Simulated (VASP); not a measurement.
# Gap, carriers and strain in RuSe2, part 4 of 7

The runs below take RuSe2 at its given cell and follow the band edges through several levels. The start is a cell from a database of measured crystal structures.

VASP 6.6.1, plane waves and PAW; the level of theory is named at each step.

Still holding for the runs below: This run has no spin polarisation, although Ru can carry a moment.

So far, least gap on mesh and path (eV): step 3 (bands on a dense mesh, PBEsol) 0.157; step 5 (bands with spin-orbit coupling, PBEsol, spin-orbit coupling) 0.159.

## Step 6: Effective masses with spin-orbit coupling

Level of this step: PBEsol, spin-orbit coupling, no spin polarisation; plane waves and PAW (Ru_pv, Se) (VASP).

The masses are taken again with the coupling, at the edges of the step before.

INCAR

```
SYSTEM = RuSe2
PREC = Accurate
ENCUT = 400
EDIFF = 1E-08
NELM = 100
ISMEAR = 0
SIGMA = 0.02
LREAL = .FALSE.
ALGO = Normal
GGA = PS
LNONCOLLINEAR = .TRUE.
MAGMOM = 0 0 0 0 0 0 0 0 0 0 0 0 0 0 0 0 0 0 0 0 0 0 0 0 0 0 0 0 0 0 0 0 0 0 0 0
NBANDS = 128
GGA_COMPAT = .FALSE.
LASPH = .TRUE.
LSORBIT = .TRUE.
LMAXMIX = 4
LORBIT = 11
LWAVE = .FALSE.
LCHARG = .FALSE.
KPAR = 8
```

POSCAR

```
RuSe2
1.0
    5.9336000000      0.0000000000      0.0000000000
    0.0000000000      5.9336000000      0.0000000000
    0.0000000000      0.0000000000      5.9336000000
Ru Se
4 8
Direct
    0.0000000000      0.0000000000      0.0000000000
    0.5000000000      0.0000000000      0.5000000000
    0.5000000000      0.5000000000      0.0000000000
    0.0000000000      0.5000000000      0.5000000000
    0.3786884965      0.3786884965      0.3786884965
    0.1213115035      0.6213115035      0.8786884965
    0.8786884965      0.1213115035      0.6213115035
    0.6213115035      0.8786884965      0.1213115035
    0.6213115035      0.6213115035      0.6213115035
    0.8786884965      0.3786884965      0.1213115035
    0.1213115035      0.8786884965      0.3786884965
    0.3786884965      0.1213115035      0.8786884965
```

KPOINTS

```
Automatic mesh
0
Gamma
6 6 6
0 0 0
```

KPOINTS_OPT

```
points round the band edges
26
Reciprocal
  0.0000000000   0.4000000000   0.0000000000 1
  0.0000000000   0.0000000000   0.0000000000 1
 -0.0075548942   0.4000000000   0.0000000000 1
  0.0075548942   0.4000000000   0.0000000000 1
  0.0000000000   0.3924451058   0.0000000000 1
  0.0000000000   0.4075548942   0.0000000000 1
  0.0000000000   0.4000000000  -0.0075548942 1
  0.0000000000   0.4000000000   0.0075548942 1
 -0.0283308531   0.4000000000   0.0000000000 1
  0.0283308531   0.4000000000   0.0000000000 1
  0.0000000000   0.3716691469   0.0000000000 1
  0.0000000000   0.4283308531   0.0000000000 1
  0.0000000000   0.4000000000  -0.0283308531 1
  0.0000000000   0.4000000000   0.0283308531 1
 -0.0075548942   0.0000000000   0.0000000000 1
  0.0075548942   0.0000000000   0.0000000000 1
  0.0000000000  -0.0075548942   0.0000000000 1
  0.0000000000   0.0075548942   0.0000000000 1
  0.0000000000   0.0000000000  -0.0075548942 1
  0.0000000000   0.0000000000   0.0075548942 1
 -0.0283308531   0.0000000000   0.0000000000 1
  0.0283308531   0.0000000000   0.0000000000 1
  0.0000000000  -0.0283308531   0.0000000000 1
  0.0000000000   0.0283308531   0.0000000000 1
  0.0000000000   0.0000000000  -0.0283308531 1
  0.0000000000   0.0000000000   0.0283308531 1
```

Potentials, in the order of the species: Ru_pv and Se (PBE family, release 64).

Started as:

```
> mpirun -np 8 vasp_ncl
```

The program printed:

```text
[... set-up lines as in an earlier step ...]
 entering main loop
       N       E                     dE             d eps       ncg     rms          rms(c)
[... 12 cycles as in an earlier step ...]
DAV:  13    -0.780110781252E+02   -0.10093E-05   -0.64870E-06  6640   0.103E-02    0.110E-02
DAV:  14    -0.780110776665E+02    0.45864E-06   -0.30962E-06  6960   0.637E-03    0.302E-03
DAV:  15    -0.780110772122E+02    0.45429E-06   -0.64554E-07  6448   0.386E-03    0.131E-03
DAV:  16    -0.780110772240E+02   -0.11782E-07   -0.83948E-08  5888   0.155E-03    0.460E-04
DAV:  17    -0.780110772301E+02   -0.61154E-08   -0.76074E-09  3192   0.328E-04
   1 F= -.78011077E+02 E0= -.78011077E+02  d E =-.211990E-12  mag=    -0.0000    -0.0000     0.0000
 Start KPOINTS_OPT (optional k-point list driver)
k-point batch [1-24\26]
       N       E                     dE             ncg
DAV:   1     0.664123058232E+04   -0.82734E+04     7240
DAV:   2    -0.140820607531E+05   -0.20723E+05     7160
DAV:   3    -0.156275924331E+05   -0.15455E+04     7264
DAV:   4    -0.156731019890E+05   -0.45510E+02     7024
DAV:   5    -0.156741470846E+05   -0.10451E+01     8024
DAV:   6    -0.156741771073E+05   -0.30023E-01     7576
DAV:   7    -0.156741776684E+05   -0.56104E-03     8160
DAV:   8    -0.156741776792E+05   -0.10825E-04     7664
DAV:   9    -0.156741776794E+05   -0.17902E-06     6104
DAV:  10    -0.156741776794E+05   -0.83492E-08     4400
k-point batch [25-26\26]
       N       E                     dE             ncg
DAV:   1     0.144517221864E+05    0.40706E+03      592
DAV:   2     0.127366962651E+05   -0.17150E+04      592
DAV:   3     0.126228842682E+05   -0.11381E+03      600
DAV:   4     0.126200410038E+05   -0.28433E+01      568
DAV:   5     0.126199650936E+05   -0.75910E-01      696
DAV:   6     0.126199635232E+05   -0.15704E-02      632
DAV:   7     0.126199635038E+05   -0.19409E-04      696
DAV:   8     0.126199635032E+05   -0.59812E-06      640
DAV:   9     0.126199635032E+05   -0.10114E-07      480
DAV:  10     0.126199635032E+05   -0.31469E-09      384
```

It took 7.6 min on 8 MPI ranks of Intel Xeon Platinum 8488C (Sapphire Rapids), shared host; peak memory 9.6 GiB.

OUTCAR, selected parts (step 6):

```text
   NELECT =     104.0000    total number of electrons

 E-fermi :   7.2601

 k-point     1 :       0.0000    0.0000    0.0000
  band No.  band energies     occupation
    ...
    100       6.8344      1.00000
    101       6.8344      1.00000
    102       6.8344      1.00000
    103       6.9053      1.00000
    104       6.9053      1.00000
    105       7.3562      0.00000
    106       7.3562      0.00000
    107       9.0225      0.00000
    108       9.0225      0.00000
    109       9.0225      0.00000
    ...

  Total       -1.6003955     -1.6003955     -1.6003955      0.0000000      0.0000000      0.0000000
  in kB      -12.2739152    -12.2739152    -12.2739152      0.0000000      0.0000000      0.0000000
  external PRESSURE =     -12.2739152 kB  Pullay stress =       0.0000000 kB

 POSITION                                       TOTAL-FORCE (eV/Angst)
 -----------------------------------------------------------------------------------
      0.00000      0.00000      0.00000         0.000000     -0.000000      0.000000
      2.96680      0.00000      2.96680         0.000000     -0.000000      0.000000
      2.96680      2.96680      0.00000         0.000000     -0.000000      0.000000
      0.00000      2.96680      2.96680         0.000000     -0.000000      0.000000
      2.24699      2.24699      2.24699        -0.001178     -0.001178     -0.001178
      0.71981      3.68661      5.21379         0.001178      0.001178     -0.001178
      5.21379      0.71981      3.68661        -0.001178      0.001178      0.001178
      3.68661      5.21379      0.71981         0.001178     -0.001178      0.001178
      3.68661      3.68661      3.68661         0.001178      0.001178      0.001178
      5.21379      2.24699      0.71981        -0.001178     -0.001178      0.001178
      0.71981      5.21379      2.24699         0.001178     -0.001178     -0.001178
      2.24699      0.71981      5.21379        -0.001178      0.001178     -0.001178
 -----------------------------------------------------------------------------------
    total drift:                                0.000000      0.000000      0.000000

  FREE ENERGIE OF THE ION-ELECTRON SYSTEM (eV)
  ---------------------------------------------------
  free  energy   TOTEN  =       -78.0110772301 eV

  energy  without entropy=      -78.0110772301  energy(sigma->0) =      -78.01107723

 Spin-Orbit-Coupling matrix elements
 Ion:    1  E_soc:     -0.2654571
 Ion:    2  E_soc:     -0.2654571
 Ion:    3  E_soc:     -0.2654571
 Ion:    4  E_soc:     -0.2654571
 Ion:    5  E_soc:     -0.0395403
 Ion:    6  E_soc:     -0.0395403
 Ion:    7  E_soc:     -0.0395403
 Ion:    8  E_soc:     -0.0395403
 Ion:    9  E_soc:     -0.0395403
 Ion:   10  E_soc:     -0.0395403
 Ion:   11  E_soc:     -0.0395403
 Ion:   12  E_soc:     -0.0395403

 magnetization (x)
# of ion       s       p       d       tot
------------------------------------------
    1       -0.000  -0.000   0.000  -0.000
    2        0.000   0.000  -0.000   0.000
    3       -0.000  -0.000   0.000  -0.000
    4        0.000   0.000  -0.000   0.000
    5        0.000  -0.000   0.000  -0.000
    6       -0.000   0.000  -0.000   0.000
    7        0.000  -0.000   0.000  -0.000
    8       -0.000   0.000  -0.000   0.000
    9        0.000  -0.000   0.000  -0.000
   10       -0.000   0.000  -0.000   0.000
   11        0.000  -0.000   0.000  -0.000
   12       -0.000   0.000  -0.000   0.000
--------------------------------------------------
tot         -0.000   0.000  -0.000  -0.000

 magnetization (y)
# of ion       s       p       d       tot
------------------------------------------
    1       -0.000  -0.000   0.000  -0.000
    2        0.000   0.000  -0.000   0.000
    3        0.000   0.000  -0.000   0.000
    4       -0.000  -0.000   0.000  -0.000
    5        0.000  -0.000   0.000  -0.000
    6       -0.000   0.000  -0.000   0.000
    7       -0.000   0.000  -0.000   0.000
    8        0.000  -0.000   0.000  -0.000
    9        0.000  -0.000   0.000  -0.000
   10       -0.000   0.000  -0.000   0.000
   11       -0.000   0.000  -0.000   0.000
   12        0.000  -0.000   0.000  -0.000
--------------------------------------------------
tot          0.000  -0.000  -0.000  -0.000

 magnetization (z)
# of ion       s       p       d       tot
------------------------------------------
    1       -0.000  -0.000   0.000  -0.000
    2       -0.000  -0.000   0.000  -0.000
    3        0.000   0.000  -0.000   0.000
    4        0.000   0.000  -0.000   0.000
    5        0.000  -0.000   0.000  -0.000
    6        0.000  -0.000   0.000  -0.000
    7       -0.000   0.000  -0.000   0.000
    8       -0.000   0.000  -0.000   0.000
    9        0.000  -0.000   0.000  -0.000
   10        0.000  -0.000   0.000  -0.000
   11       -0.000   0.000  -0.000   0.000
   12       -0.000   0.000  -0.000   0.000
--------------------------------------------------
tot          0.000   0.000   0.000   0.000

[... 11 parts as in an earlier step ...]

[... 6 further parts left out ...]
```

This step gave:

| Item | Value |
| --- | --- |
| SCF cycles | 17 |
| pressure | -1.227 GPa |

The spin moment in the PAW sphere vanishes on all atoms.

On-site spin-orbit energy by atom:

```tsv
atom	on-site spin-orbit energy (eV)
Ru1	-0.265
Ru2	-0.265
Ru3	-0.265
Ru4	-0.265
Se5	-0.040
Se6	-0.040
Se7	-0.040
Se8	-0.040
Se9	-0.040
Se10	-0.040
Se11	-0.040
Se12	-0.040
```

Central differences; holes have negative curvature. Effective masses along the Cartesian axes:

```tsv
edge	band from the gap	direction	step (Å⁻¹)	mass (electron masses)
VBM	-1	x	0.008	-2.03
VBM	-2	x	0.008	-2.03
VBM	-1	y	0.008	-0.8786
VBM	-2	y	0.008	-0.8786
VBM	-1	z	0.008	-0.8906
VBM	-2	z	0.008	-0.8906
VBM	-1	x	0.03	-1.99
VBM	-2	x	0.03	-1.99
VBM	-1	y	0.03	-0.8627
VBM	-2	y	0.03	-0.8627
VBM	-1	z	0.03	-0.8821
VBM	-2	z	0.03	-0.8821
CBM	1	x	0.008	0.2813
CBM	2	x	0.008	0.2813
CBM	1	y	0.008	0.2813
CBM	2	y	0.008	0.2813
CBM	1	z	0.008	0.2813
CBM	2	z	0.008	0.2813
CBM	1	x	0.03	0.2832
CBM	2	x	0.03	0.2832
CBM	1	y	0.03	0.2832
CBM	2	y	0.03	0.2832
CBM	1	z	0.03	0.2832
CBM	2	z	0.03	0.2832
```

## Step 7: Bands on the mesh of the strain series

This step: PBEsol, no spin polarisation; plane waves and PAW (Ru_pv, Se) (VASP 6.6.1).

The unstrained gap is taken on the mesh of the strained cells, so that mesh errors cancel.

INCAR

```
SYSTEM = RuSe2
PREC = Accurate
ENCUT = 400
EDIFF = 1E-06
NELM = 100
ISMEAR = 0
SIGMA = 0.02
LREAL = .FALSE.
ALGO = Normal
GGA = PS
NBANDS = 80
LORBIT = 11
LWAVE = .FALSE.
LCHARG = .FALSE.
KPAR = 8
ISIF = 2
```

POSCAR is that of step 6.

KPOINTS is that of step 6.

KPOINTS_OPT

```
Line mode
16
Line-mode
Reciprocal
  0.00000000   0.00000000   0.00000000 GAMMA
  0.00000000   0.50000000   0.00000000 X

  0.00000000   0.50000000   0.00000000 X
  0.50000000   0.50000000   0.00000000 M

  0.50000000   0.50000000   0.00000000 M
  0.00000000   0.00000000   0.00000000 GAMMA

  0.00000000   0.00000000   0.00000000 GAMMA
  0.50000000   0.50000000   0.50000000 R

  0.50000000   0.50000000   0.50000000 R
  0.00000000   0.50000000   0.00000000 X

  0.50000000   0.50000000   0.00000000 M
  0.50000000   0.50000000   0.50000000 R
```

Started as:

```
> mpirun -np 8 vasp_std
```

The program printed:

```text
[... set-up lines as in an earlier step ...]
 entering main loop
       N       E                     dE             d eps       ncg     rms          rms(c)
DAV:   1     0.806418854532E+03    0.80642E+03   -0.46638E+04  4264   0.101E+03
DAV:   2    -0.282975140373E+02   -0.83472E+03   -0.79255E+03  4352   0.305E+02
DAV:   3    -0.781754636897E+02   -0.49878E+02   -0.48839E+02  4528   0.710E+01
DAV:   4    -0.789581599960E+02   -0.78270E+00   -0.78143E+00  4472   0.858E+00
DAV:   5    -0.789759093342E+02   -0.17749E-01   -0.17747E-01  5424   0.118E+00    0.264E+01
DAV:   6    -0.779212200070E+02    0.10547E+01   -0.43064E+00  4320   0.112E+01    0.103E+01
DAV:   7    -0.775898303926E+02    0.33139E+00   -0.18120E+00  4120   0.801E+00    0.919E+00
DAV:   8    -0.772880849234E+02    0.30175E+00   -0.75841E-01  4200   0.465E+00    0.574E-01
DAV:   9    -0.772887358005E+02   -0.65088E-03   -0.30881E-02  4600   0.531E-01    0.319E-01
DAV:  10    -0.772882844296E+02    0.45137E-03   -0.31795E-03  4400   0.248E-01    0.973E-02
DAV:  11    -0.772882904930E+02   -0.60634E-05   -0.26713E-04  4472   0.718E-02    0.372E-02
DAV:  12    -0.772882908092E+02   -0.31616E-06   -0.43155E-05  4512   0.291E-02    0.128E-02
DAV:  13    -0.772882891642E+02    0.16450E-05   -0.10261E-05  4632   0.137E-02    0.600E-03
DAV:  14    -0.772882888897E+02    0.27447E-06   -0.68640E-07  2496   0.338E-03
   1 F= -.77288289E+02 E0= -.77288289E+02  d E =-.485129E-12
 Start KPOINTS_OPT (optional k-point list driver)
k-point batch [1-24\96]
       N       E                     dE             ncg
DAV:   1     0.518208376369E+04   -0.19743E+05     4312
DAV:   2    -0.145198120519E+05   -0.19702E+05     4400
DAV:   3    -0.156240692095E+05   -0.11043E+04     4552
DAV:   4    -0.156413594333E+05   -0.17290E+02     4536
DAV:   5    -0.156418627542E+05   -0.50332E+00     5536
DAV:   6    -0.156418716887E+05   -0.89345E-02     4800
DAV:   7    -0.156418718343E+05   -0.14560E-03     5648
DAV:   8    -0.156418718357E+05   -0.14265E-05     3360
DAV:   9    -0.156418718359E+05   -0.15040E-06     2960
[...]
k-point batch [73-96\96]
       N       E                     dE             ncg
DAV:   1     0.536193250963E+04   -0.43262E+05     4312
DAV:   2    -0.143947978731E+05   -0.19757E+05     4352
DAV:   3    -0.155876645602E+05   -0.11929E+04     4504
DAV:   4    -0.156072932737E+05   -0.19629E+02     4568
DAV:   5    -0.156078384776E+05   -0.54520E+00     5448
DAV:   6    -0.156078449231E+05   -0.64455E-02     4736
DAV:   7    -0.156078450440E+05   -0.12091E-03     5608
DAV:   8    -0.156078450446E+05   -0.64310E-06     3360
```

It took 2.6 min on 8 MPI ranks; peak memory 4.2 GiB; 20 min of CPU time.

OUTCAR, selected parts (step 7):

```text
   k-points           NKPTS =     24   k-points in BZ     NKDIM =     24   number of bands    NBANDS=     80

   NELECT =     104.0000    total number of electrons

 E-fermi :   7.2598

 k-point     2 :       0.1667    0.0000    0.0000
  band No.  band energies     occupation
    ...
     48       6.4876      2.00000
     49       6.7164      2.00000
     50       6.8061      2.00000
     51       6.8826      2.00000
     52       6.9190      2.00000
     53       7.6996      0.00000
     54       8.9095      0.00000
     55       9.0176      0.00000
     56       9.0896      0.00000
     57       9.3737      0.00000
    ...

  Total       -1.7742055     -1.7742055     -1.7742055     -0.0000000     -0.0000000      0.0000000
  in kB      -13.6069161    -13.6069161    -13.6069161     -0.0000000     -0.0000000      0.0000000
  external PRESSURE =     -13.6069161 kB  Pullay stress =       0.0000000 kB

 POSITION                                       TOTAL-FORCE (eV/Angst)
 -----------------------------------------------------------------------------------
      0.00000      0.00000      0.00000         0.000000      0.000000      0.000000
      2.96680      0.00000      2.96680         0.000000      0.000000      0.000000
      2.96680      2.96680      0.00000         0.000000      0.000000      0.000000
      0.00000      2.96680      2.96680         0.000000      0.000000      0.000000
      2.24699      2.24699      2.24699        -0.000533     -0.000533     -0.000533
      0.71981      3.68661      5.21379         0.000533      0.000533     -0.000533
      5.21379      0.71981      3.68661        -0.000533      0.000533      0.000533
      3.68661      5.21379      0.71981         0.000533     -0.000533      0.000533
      3.68661      3.68661      3.68661         0.000533      0.000533      0.000533
      5.21379      2.24699      0.71981        -0.000533     -0.000533      0.000533
      0.71981      5.21379      2.24699         0.000533     -0.000533     -0.000533
      2.24699      0.71981      5.21379        -0.000533      0.000533     -0.000533
 -----------------------------------------------------------------------------------
    total drift:                                0.000000      0.000000     -0.000000

  FREE ENERGIE OF THE ION-ELECTRON SYSTEM (eV)
  ---------------------------------------------------
  free  energy   TOTEN  =       -77.2882888897 eV

  energy  without entropy=      -77.2882888897  energy(sigma->0) =      -77.28828889

[... 11 parts as in an earlier step ...]

[... 5 further parts left out ...]
```

This step gave:

```
SCF cycles                        : 14
bands                             : 80
free energy (TOTEN)               : -77.2883 eV
pressure                          : -1.361 GPa
least gap on mesh and path        : 0.1572 eV
least direct gap on mesh and path : 0.5392 eV
```

The electronic bands at the labelled points (eV, zero at the valence-band top; v1 is the highest filled band, c1 the lowest empty one):

```tsv
point	v4	v3	v2	v1	c1	c2	c3	c4
Γ	-0.39	-0.39	-0.39	-0.38	0.16	1.84	1.84	1.84
0.47 of the way	-0.51	-0.35	-0.24	-0.16	0.77	1.64	1.88	1.98
X	-0.23	-0.23	-0.04	-0.04	1.68	1.68	1.77	1.77
0.53 of the way	-0.18	-0.18	-0.16	-0.16	1.63	1.63	1.80	1.80
M	-0.18	-0.18	-0.18	-0.18	1.92	1.92	1.92	1.92
0.53 of the way	-0.33	-0.31	-0.19	-0.19	1.06	1.65	1.94	1.96
Γ	-0.39	-0.39	-0.39	-0.38	0.16	1.84	1.84	1.84
0.47 of the way	-0.43	-0.27	-0.27	-0.18	1.31	1.74	1.99	1.99
R	-0.75	-0.75	-0.75	-0.75	1.59	1.59	1.59	1.59
0.53 of the way	-0.39	-0.39	-0.10	-0.10	1.65	1.65	2.31	2.31
X	-0.23	-0.23	-0.04	-0.04	1.68	1.68	1.77	1.77
jump to M	-0.18	-0.18	-0.18	-0.18	1.92	1.92	1.92	1.92
0.47 of the way	-0.41	-0.41	-0.41	-0.41	1.90	1.90	1.90	1.90
R	-0.75	-0.75	-0.75	-0.75	1.59	1.59	1.59	1.59
```

Of the projections kept (Ru, Se), the largest for each band there; the rest of the weight can lie on other orbitals:

```tsv
point	v4	v3	v2	v1	c1	c2	c3	c4
Γ	Ru 0.89	Ru 0.89	Ru 0.89	Ru 0.98	Se 1.00	Ru 0.82	Ru 0.82	Ru 0.82
X	Ru 0.79	Ru 0.79	Ru 0.86	Ru 0.86	Ru 0.51	Ru 0.51	Se 0.56	Se 0.56
M	Ru 0.71	Ru 0.71	Ru 0.71	Ru 0.71	Ru 0.53	Ru 0.53	Ru 0.53	Ru 0.53
Γ	Ru 0.89	Ru 0.89	Ru 0.89	Ru 0.98	Se 1.00	Ru 0.82	Ru 0.82	Ru 0.82
R	Ru 0.97	Ru 0.97	Ru 0.97	Ru 0.97	Ru 0.83	Ru 0.83	Ru 0.83	Ru 0.83
X	Ru 0.79	Ru 0.79	Ru 0.86	Ru 0.86	Ru 0.51	Ru 0.51	Se 0.56	Se 0.56
```

The value for the least gap on mesh and path stays at 0.157 eV, as in step 3 (changed since: k-mesh 6×6×6 and points per path segment 16).

(Continued in part 5 of 7.)

[Lines on the potential files, build, host, timing and source positions are cut from VASP's logs without a mark.]

[Logs are printed without paths, hosts, clocks, repeated set-up lines and the standing remarks that a program may print on its own settings, such as how far it seeks lower states.]

[Hosts, paths, dates, database ids (printed as entryN), source tags and the programs' standing remarks are cut or masked in the printed files.]

[In band tables of VASP the shares of atoms and orbitals are scaled to a sum of 1 inside the atoms' spheres.]
